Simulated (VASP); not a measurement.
# Al36CN35 (a cell with a defect) in VASP: electric field gradients with HSE06

Aim: the electric field gradients of Al36CN35 (a cell with a defect) with HSE06.

Program: VASP 6.6.1. These are calculated values, not measurements. Logs are shortened: lines on timing, memory, paths and dates and some standing lists are left out, and cuts for length are marked.

## (1) The cell of the first run

The cell holds a defect, 72 atoms: a = 9.391 Å, b = 9.391 Å, c = 10.036 Å, α = 90.00°, β = 90.00°, γ = 120.00°.

## (2) Electric field gradients, HSE06, collinear spin

The input, POSCAR:

```
Al36CN35
1.0
    9.3907068000      0.0000000000      0.0000000000
   -4.6953534000      8.1325906500      0.0000000000
    0.0000000000      0.0000000000     10.0360139200
Al N C
36 35 1
Direct
    0.1108724020      0.2221046560      0.0002039780
    0.2214208640      0.1104641910      0.2503642110
    0.1116242230      0.2224747380      0.4994931650
    0.2214234130      0.1107495110      0.7500592540
    0.1112321210      0.5558005980     -0.0000716270
    0.2214076810      0.4442941830      0.2503538140
    0.1112483290      0.5558270140      0.5002551500
    0.2214214160      0.4439903600      0.7500445470
    0.1112291000      0.8887709000     -0.0000621200
    0.2222193120      0.7777806880      0.2500445740
    0.1112472770      0.8887527230      0.5002567180
    0.2222217640      0.7777782360      0.7502087120
    0.4443940910      0.2221275540     -0.0015615680
    0.5557081680      0.1104687470      0.2503631930
    0.4407099620      0.2147418940      0.4992276970
    0.5560063170      0.1107509020      0.7500589350
    0.4443902450      0.5556097550     -0.0015701920
    0.5555338620      0.4444661380      0.2450769320
    0.4407062260      0.5592937740      0.4991733700
    0.5555647570      0.4444352430      0.7467701660
    0.4441994020      0.8887678790     -0.0000716270
    0.5557058170      0.7785923190      0.2503538140
    0.4441729860      0.8887516710      0.5002551500
    0.5560096400      0.7785785840      0.7500445470
    0.7778987400      0.2221012600      0.0002100400
    0.8888885230      0.1111114770      0.2506687030
    0.7775229540      0.2224770460      0.4994962930
    0.8888921540      0.1111078460      0.7494654480
    0.7778724460      0.5556059090     -0.0015615680
    0.8895312530      0.4442918320      0.2503631930
    0.7852581060      0.5592900380      0.4992276970
    0.8892490980      0.4439936830      0.7500589350
    0.7778953440      0.8891275980      0.0002039780
    0.8895358090      0.7785791360      0.2503642110
    0.7775252620      0.8883757770      0.4994931650
    0.8892504890      0.7785765870      0.7500592540
    0.1110688350      0.2222132780      0.1908423070
    0.2192740910      0.1079015190      0.4403649940
    0.1111438590      0.2222411790      0.6905942640
    0.2219473770      0.1110538070      0.9408152580
    0.1112383420      0.5558496190      0.1901107260
    0.2192645270      0.4446761560      0.4403537530
    0.1111896520      0.5557205870      0.6911369680
    0.2219450380      0.4442118200      0.9407990720
    0.1112436170      0.8887563830      0.1901235480
    0.2222298940      0.7777701060      0.4409272970
    0.1111856630      0.8888143370      0.6911365610
    0.2222252580      0.7777747420      0.9406301720
    0.4441143000      0.2215843150      0.1902387090
    0.5553227060      0.1079029280      0.4403626530
    0.4435648990      0.2204666920      0.6917850060
    0.5557929800      0.1110524540      0.9408127970
    0.4440908290      0.5559091710      0.1902204780
    0.4435714560      0.5564285440      0.6917398620
    0.5555588090      0.4444411910      0.9395450580
    0.4441503810      0.8887616580      0.1901107260
    0.5553238440      0.7807354730      0.4403537530
    0.4442794130      0.8888103480      0.6911369680
    0.5557881800      0.7780549620      0.9407990720
    0.7777885790      0.2222114210      0.1908470270
    0.8888967530      0.1111032470      0.4410018550
    0.7777573550      0.2222426450      0.6905975250
    0.8888952830      0.1111047170      0.9405162560
    0.7784156850      0.5558857000      0.1902387090
    0.8920970720      0.4446772940      0.4403626530
    0.7795333080      0.5564351010      0.6917850060
    0.8889475460      0.4442070200      0.9408127970
    0.7777867220      0.8889311650      0.1908423070
    0.8920984810      0.7807259090      0.4403649940
    0.7777588210      0.8888561410      0.6905942640
    0.8889461930      0.7780526230      0.9408152580
    0.5555746970      0.4444253030      0.4488894320
```

The input, INCAR.step1:

```
SYSTEM = Al36CN35
ALGO = Normal
EDIFF = 1E-5
ENCUT = 520
GGA = PE
ISIF = 2
ISMEAR = -1
ISPIN = 2
LASPH = .TRUE.
LCHARG = .FALSE.
LORBIT = 11
LREAL = Auto
LUSENCCL = .FALSE.
LWAVE = .TRUE.
MAGMOM = 0 0 0 0 0 0 0 0 0 0 0 0 0 0 0 0 0 0.03 0 0 0 0 0 0 0 0 0 0 0 0 0 0 0 0 0 0 0 0 0 0 0 0 0 0 0 0 0 0 0.03 0 0.04 0 0.03 0.04 0 0 0 0 0 0 0 0 0 0.03 0 0.04 0 0 0 0 0 0.4
NBANDS = 190
NELM = 150
NUPDOWN = 1.0
PREC = Accurate
SIGMA = 0.01
```

The input, INCAR.step2:

```
SYSTEM = Al36CN35
ALGO = Normal
EDIFF = 1E-8
ENCUT = 520
GGA = PE
HFSCREEN = 0.2079
ISIF = 2
ISMEAR = -1
ISPIN = 2
ISTART = 1
LASPH = .TRUE.
LCHARG = .FALSE.
LEFG = .TRUE.
LHFCALC = .TRUE.
LORBIT = 11
LREAL = Auto
LUSENCCL = .FALSE.
LWAVE = .FALSE.
MAGMOM = 0 0 0 0 0 0 0 0 0 0 0 0 0 0 0 0 0 0.03 0 0 0 0 0 0 0 0 0 0 0 0 0 0 0 0 0 0 0 0 0 0 0 0 0 0 0 0 0 0 0.03 0 0.04 0 0.03 0.04 0 0 0 0 0 0 0 0 0 0.03 0 0.04 0 0 0 0 0 0.4
NBANDS = 190
NELM = 150
NUPDOWN = 1.0
PREC = Accurate
PRECFOCK = Fast
SIGMA = 0.01
```

The input, KPOINTS:

```
k-points
0
G
  1 1 1
  0 0 0
```

Potentials or basis: VASP PAW PBE potentials, release 64 (Al, N, C).

Command:

```
$ cat potpaw_PBE.64/Al/POTCAR potpaw_PBE.64/N/POTCAR potpaw_PBE.64/C/POTCAR > POTCAR
$ cp INCAR.step1 INCAR
$ mpirun -np 1 vasp_std > vasp.out
$ cp INCAR.step2 INCAR
$ mpirun -np 1 vasp_std > vasp.out
```

OUTCAR:

```text
SYSTEM = Al36CN35
   EDIFF = 1E-8
   ENCUT = 520
   GGA = PE
   HFSCREEN = 0.2079
   ISIF = 2
   ISMEAR = -1
   ISPIN = 2
   ISTART = 1
   LASPH = .TRUE.
   LHFCALC = .TRUE.
   LORBIT = 11
   LREAL = Auto
   NELM = 150
   NUPDOWN = 1.0
   PREC = Accurate
   PRECFOCK = Fast

 ion  position               nearest neighbor table
   1  0.111  0.222  0.000-  63 1.90  44 1.90  40 1.90  37 1.91   4 3.09   8 3.09   6 3.09   2 3.09
                            26 3.09  28 3.10  25 3.13  33 3.13   9 3.13  13 3.13   5 3.13  17 3.13
   2  0.221  0.110  0.250-  45 1.90  37 1.90  38 1.91  49 1.91  15 3.07   3 3.08  11 3.09   9 3.09
                             1 3.09  13 3.11  34 3.12  26 3.13  10 3.13   6 3.13  18 3.14  14 3.14
   3  0.112  0.222  0.499-  42 1.90  38 1.90  61 1.90  39 1.92   2 3.08   6 3.08  26 3.09   8 3.09
                             4 3.09  28 3.09  19 3.13  15 3.13  11 3.13   7 3.13  35 3.14  27 3.14
   4  0.221  0.111  0.750-  51 1.90  47 1.90  39 1.90  40 1.91  13 3.08  15 3.09  11 3.09   9 3.09
                             1 3.09   3 3.09  36 3.12  28 3.12   8 3.13  12 3.13  20 3.14  16 3.14
   5  0.111  0.556  1.000-  48 1.90  67 1.90  44 1.90  41 1.91  12 3.09  32 3.09   8 3.09  10 3.09
                             6 3.09  30 3.09  21 3.13   9 3.13  17 3.13  29 3.13   1 3.13  25 3.13
   6  0.221  0.444  0.250-  41 1.90  37 1.90  42 1.91  53 1.91  19 3.07   3 3.08   7 3.09   5 3.09
                             1 3.09  17 3.11  30 3.12  26 3.13  10 3.13   2 3.13  18 3.14  22 3.14
   7  0.111  0.556  0.500-  65 1.88  42 1.88  46 1.90  43 1.92  31 3.08  19 3.08   6 3.09  30 3.09
                             8 3.09  32 3.09  12 3.09  10 3.09  23 3.13  11 3.13  27 3.13   3 3.13
   8  0.221  0.444  0.750-  54 1.90  43 1.90  39 1.90  44 1.91  17 3.08  19 3.09   7 3.09   5 3.09
                             1 3.09   3 3.09  32 3.12  28 3.12   4 3.13  12 3.13  20 3.14  24 3.14
   9  0.111  0.889  1.000-  48 1.90  71 1.90  40 1.90  45 1.91  12 3.09  36 3.09   4 3.09  10 3.09
[... 89 lines left out ...]
  71  0.889  0.778  0.941-  29 1.90  33 1.90   9 1.90  36 1.91
  72  0.556  0.444  0.449-  31 1.94  15 1.94  19 1.94  18 2.05

  LATTYP: Found a hexagonal cell.
 ALAT       =     9.3907068000
 C/A-ratio  =     1.0687176305

  Lattice vectors:

 A1 = (   9.3907068000,   0.0000000000,   0.0000000000)
 A2 = (  -4.6953534000,   8.1325906500,   0.0000000000)
 A3 = (   0.0000000000,   0.0000000000,  10.0360139200)

Analysis of symmetry for initial positions (statically):
=====================================================================
 Subroutine PRICEL returns:
 Original cell was already a primitive cell.

 Routine SETGRP: Setting up the symmetry group for a
 hexagonal supercell.

 Subroutine GETGRP returns: Found  2 space group operations
 (whereof  2 operations were pure point group operations)
 out of a pool of 24 trial point group operations.

The static configuration has the point symmetry C_1h.

Analysis of symmetry for dynamics (positions and initial velocities):
=====================================================================
 Subroutine PRICEL returns:
 Original cell was already a primitive cell.

 Routine SETGRP: Setting up the symmetry group for a
 hexagonal supercell.

 Subroutine GETGRP returns: Found  2 space group operations
 (whereof  2 operations were pure point group operations)
 out of a pool of 24 trial point group operations.

The dynamic configuration has the point symmetry C_1h.

Analysis of structural, dynamic, and magnetic symmetry:
=====================================================================
 Subroutine PRICEL returns:
[... 611 lines left out ...]

  FORCE on cell =-STRESS in cart. coord.  units (eV):
  Direction    XX          YY          ZZ          XY          YZ          ZX
  --------------------------------------------------------------------------------------
  -------------------------------------------------------------------------------------
  Total      -16.4045741    -16.4555039    -29.6867596     -0.0441066     -0.0184481      0.0319812
  in kB      -34.2915481    -34.3980101    -62.0561644     -0.0921988     -0.0385633      0.0668524
  external PRESSURE =     -43.5819076 kB  Pullay stress =       0.0000000 kB

 VOLUME and BASIS-vectors are now :
 -----------------------------------------------------------------------------
  energy-cutoff  :      520.00
  volume of cell :      766.46
      direct lattice vectors                 reciprocal lattice vectors
     9.390706800  0.000000000  0.000000000     0.106488257  0.061481024 -0.000000000
    -4.695353400  8.132590650  0.000000000     0.000000000  0.122962048  0.000000000
     0.000000000  0.000000000 10.036013920     0.000000000 -0.000000000  0.099641153

 POSITION                                       TOTAL-FORCE (eV/Angst)
 -----------------------------------------------------------------------------------
     -0.00169      1.80629      0.00205        -0.000431      0.000387     -0.074221
      1.56063      0.89836      2.51266        -0.008808     -0.017123     -0.092773
      0.00363      1.80930      5.01292        -0.031896     -0.019310     -0.046432
      1.55931      0.90068      7.52761         0.023213      0.001936     -0.060031
     -1.56513      4.52010     10.03530         0.001077     -0.009392     -0.065757
     -0.00694      3.61326      2.51255        -0.019684      0.003865     -0.092094
[... 64 lines left out ...]
      4.69460      6.32758      9.44204         0.003498     -0.030237      0.078648
      3.13051      3.61433      4.50506         0.002213     -0.001278      0.208854
 -----------------------------------------------------------------------------------
    total drift:                               -0.018275      0.010551      0.111640

  FREE ENERGIE OF THE ION-ELECTRON SYSTEM (eV)
  ---------------------------------------------------
  free  energy   TOTEN  =      -620.4127664030 eV

  energy  without entropy=     -620.4127664030  energy(sigma->0) =     -620.41276640

 Electric field gradients (V/A^2)
---------------------------------------------------------------------
 ion       V_xx      V_yy      V_zz      V_xy      V_xz      V_yz
---------------------------------------------------------------------
   1      -3.029    -2.997     6.026    -0.049    -0.167    -0.089
   2      -1.427    -2.850     4.277     1.161    -0.232     0.157
   3      -2.758    -4.326     7.084     1.337    -0.263    -0.143
   4      -3.619    -3.363     6.982     0.437    -0.594    -0.288
   5      -2.275    -3.045     5.320    -0.021    -0.004     0.089
   6      -1.458    -2.824     4.282     1.177     0.028    -0.279
[... 64 lines left out ...]
  71      -2.508    -2.721     5.229    -0.020    -0.049    -0.229
  72     -34.096   -34.111    68.207    -0.012    -0.488     0.282
---------------------------------------------------------------------

 Electric field gradients after diagonalization (V/A^2)
 (convention: |V_zz| > |V_xx| > |V_yy|)
----------------------------------------------------------------------
 ion       V_xx      V_yy      V_zz     asymmetry (V_yy - V_xx)/ V_zz
----------------------------------------------------------------------
   1      -3.068    -2.962     6.030       0.018
   2      -3.508    -0.780     4.288       0.636
   3      -5.091    -2.003     7.094       0.435
   4      -3.955    -3.069     7.024       0.126
   5      -3.047    -2.274     5.321       0.145
   6      -3.510    -0.783     4.293       0.635
[... 64 lines left out ...]
  71      -2.730    -2.506     5.236       0.043
  72     -34.118   -34.092    68.210       0.000
----------------------------------------------------------------------

           NMR quadrupolar parameters

 Cq : quadrupolar parameter    Cq=e*Q*V_zz/h
 eta: asymmetry parameters     (V_yy - V_xx)/ V_zz
 Q  : nuclear electric quadrupole moment in mb (millibarn)
----------------------------------------------------------------------
 ion       Cq(MHz)       eta       Q (mb)
----------------------------------------------------------------------
   1       0.015       0.018       1.000
   2       0.010       0.636       1.000
   3       0.017       0.435       1.000
   4       0.017       0.126       1.000
   5       0.013       0.145       1.000
   6       0.010       0.635       1.000
[... 64 lines left out ...]
  71       0.013       0.043       1.000
  72       0.165       0.000       1.000
----------------------------------------------------------------------

 total charge

# of ion       s       p       d       tot
------------------------------------------
    1        0.411   0.447   0.000   0.858
    2        0.411   0.447   0.000   0.857
    3        0.410   0.445   0.000   0.854
    4        0.412   0.449   0.000   0.860
    5        0.411   0.448   0.000   0.859
    6        0.411   0.447   0.000   0.857
[... 64 lines left out ...]
   71        1.216   2.649   0.000   3.865
   72        0.869   1.615   0.000   2.484
--------------------------------------------------
tot         58.286 110.476   0.000 168.762

 magnetization (x)

# of ion       s       p       d       tot
------------------------------------------
    1        0.000  -0.000   0.000  -0.000
    2       -0.000  -0.000   0.000  -0.000
    3        0.000   0.000   0.000   0.000
    4       -0.000   0.001   0.000   0.000
    5        0.000   0.000   0.000   0.000
    6       -0.000  -0.000   0.000  -0.000
[... 64 lines left out ...]
   71        0.000   0.004   0.000   0.004
   72        0.013   0.296   0.000   0.310
--------------------------------------------------
tot          0.027   0.537   0.000   0.564
```

Run time: 16 min. Hardware: 1 × NVIDIA H100 80GB with 1 thread of AMD EPYC 7R13 (Zen 3), shared host; peak memory 1.8 GiB.

What came out:

* Free energy: -620.4128 eV
* Pressure: -4.4 GPa
* Largest force: 0.448 eV/Å
* Net moment: 1.00 μB per cell
* Site moments: Al -0.00, +0.00, +0.05 (each value once); N +0.00, -0.00, +0.03 (each value once); C +0.31 μB
* Largest electric field gradient by atom: Al +6.0, +4.3, +7.1, +7.0, +5.3, +8.9, +6.1, +6.2, +10.0, +16.7, +9.9, +33.1, +16.6, +11.9, +4.7 (each value once); N +4.5, -10.0, +4.7, +5.2, +3.6, +4.4, +5.9, +3.7, +8.8, +7.7, +7.8, +6.3, +5.4, +4.8 (each value once); C +68.2 V/Å²
* Valence electrons inside the program's atomic spheres: Al 0.86, 0.85, 0.87, 0.89 (each value once); N 3.86, 3.88, 3.87 (each value once); C 2.48

Forces on the atoms (eV/Å):
```
Al   0.000  0.000 -0.074
Al  -0.009 -0.017 -0.093
Al  -0.032 -0.019 -0.046
Al   0.023  0.002 -0.060
Al   0.001 -0.009 -0.066
Al  -0.020  0.004 -0.092
Al   0.001 -0.014 -0.058
Al   0.011  0.023 -0.060
Al  -0.001  0.001 -0.067
Al   0.001 -0.001 -0.082
Al  -0.006  0.003 -0.057
Al   0.001 -0.001 -0.059
Al   0.002 -0.019 -0.081
Al   0.005 -0.015 -0.094
Al   0.002 -0.193  0.013
Al  -0.028  0.003 -0.059
Al  -0.015  0.008 -0.077
Al  -0.009  0.005 -0.448
Al  -0.167  0.097  0.007
Al  -0.001  0.000  0.027
Al   0.009  0.004 -0.066
Al  -0.013  0.015 -0.092
Al   0.013  0.006 -0.058
Al  -0.015 -0.021 -0.060
Al  -0.001  0.000 -0.076
Al  -0.002  0.001 -0.069
Al   0.034 -0.020 -0.046
Al  -0.003  0.002 -0.059
Al   0.018  0.008 -0.081
Al   0.016  0.003 -0.094
Al   0.169  0.095  0.013
Al  -0.017  0.023 -0.059
Al  -0.001  0.000 -0.074
Al   0.010  0.016 -0.093
Al   0.001  0.037 -0.046
Al   0.010 -0.021 -0.060
N    0.003 -0.001  0.080
N    0.037  0.019  0.058
N    0.002 -0.001  0.052
N    0.028  0.012  0.079
N    0.001 -0.007  0.081
N    0.033  0.025  0.059
N    0.002 -0.014  0.052
N    0.024  0.020  0.078
N   -0.003  0.002  0.080
N   -0.001  0.001  0.067
N   -0.010  0.006  0.053
N   -0.001  0.001  0.065
N    0.001  0.087  0.128
N   -0.040  0.018  0.058
N    0.000  0.035 -0.003
N   -0.031  0.013  0.079
N    0.077 -0.045  0.124
N    0.035 -0.020 -0.004
N   -0.001  0.001  0.088
N    0.006  0.002  0.081
N   -0.005 -0.042  0.059
N    0.013  0.005  0.052
N   -0.005 -0.031  0.078
N    0.000  0.000  0.080
N   -0.001  0.000  0.057
N    0.002 -0.001  0.052
N   -0.001  0.001  0.072
N   -0.075 -0.044  0.128
N   -0.036  0.026  0.058
N   -0.030 -0.018 -0.003
N   -0.026  0.020  0.079
N    0.002 -0.002  0.080
N    0.002 -0.042  0.058
N    0.002 -0.001  0.052
N    0.003 -0.030  0.079
C    0.002 -0.001  0.209
```

Stress tensor (GPa, compression positive):
```
-3.43 -0.01  0.01
-0.01 -3.44  0.00
 0.01  0.00 -6.21
```

Electric field gradients, principal values (V/Å²):
```tsv
atom	least	middle	greatest (by size)
1 Al	-2.962	-3.068	6.030
2 Al	-0.780	-3.508	4.288
3 Al	-2.003	-5.091	7.094
4 Al	-3.069	-3.955	7.024
5 Al	-2.274	-3.047	5.321
6 Al	-0.783	-3.510	4.293
7 Al	-3.302	-5.589	8.891
8 Al	-3.013	-3.997	7.009
9 Al	-2.310	-3.014	5.324
10 Al	-3.046	-3.082	6.128
11 Al	-3.271	-5.628	8.900
12 Al	-3.091	-3.116	6.206
13 Al	-4.604	-5.366	9.971
14 Al	-0.752	-3.534	4.285
15 Al	-0.102	-16.589	16.692
16 Al	-3.033	-3.987	7.020
17 Al	-4.557	-5.381	9.939
18 Al	-16.522	-16.538	33.059
19 Al	-0.254	-16.392	16.647
20 Al	-5.903	-5.987	11.890
21 Al	-2.274	-3.047	5.321
22 Al	-0.783	-3.510	4.293
23 Al	-3.302	-5.589	8.891
24 Al	-3.013	-3.997	7.009
25 Al	-2.991	-3.035	6.026
26 Al	-2.321	-2.357	4.678
27 Al	-1.966	-5.125	7.091
28 Al	-3.554	-3.585	7.139
29 Al	-4.604	-5.366	9.971
30 Al	-0.752	-3.534	4.285
31 Al	-0.102	-16.589	16.692
32 Al	-3.033	-3.987	7.020
33 Al	-2.962	-3.068	6.030
34 Al	-0.780	-3.508	4.288
35 Al	-2.003	-5.091	7.094
36 Al	-3.069	-3.955	7.024
37 N	-2.195	-2.308	4.504
38 N	2.273	7.695	-9.968
39 N	-2.249	-2.439	4.688
40 N	-2.506	-2.730	5.236
41 N	-1.691	-1.913	3.605
42 N	2.263	7.689	-9.952
43 N	-1.692	-2.700	4.392
44 N	-2.508	-2.731	5.239
45 N	-1.689	-1.912	3.602
46 N	-2.958	-2.978	5.937
47 N	-1.684	-2.712	4.395
48 N	-1.820	-1.840	3.660
49 N	-3.026	-5.825	8.850
50 N	2.263	7.697	-9.960
51 N	-2.875	-4.867	7.742
52 N	-2.517	-2.714	5.232
53 N	-2.987	-5.778	8.765
54 N	-2.890	-4.953	7.842
55 N	-3.124	-3.144	6.268
56 N	-1.691	-1.913	3.605
57 N	2.263	7.689	-9.952
58 N	-1.692	-2.700	4.392
59 N	-2.508	-2.731	5.239
60 N	-2.178	-2.324	4.502
61 N	-2.671	-2.686	5.357
62 N	-2.258	-2.432	4.690
63 N	-2.409	-2.417	4.826
64 N	-3.026	-5.825	8.850
65 N	2.263	7.697	-9.960
66 N	-2.875	-4.867	7.742
67 N	-2.517	-2.714	5.232
68 N	-2.195	-2.308	4.504
69 N	2.273	7.695	-9.968
70 N	-2.249	-2.439	4.688
71 N	-2.506	-2.730	5.236
72 C	-34.092	-34.118	68.210
```

Caveat: the k points lie up to 0.77 Å⁻¹ apart; without QUAD_EFG the Cq values of the log hold for a quadrupole moment of 1 mb, not for the nuclei; the PAW data sets were made with another functional, which shifts forces and pressure a little; the total moment is fixed, so each spin has its own Fermi level and the state may be an excited one.
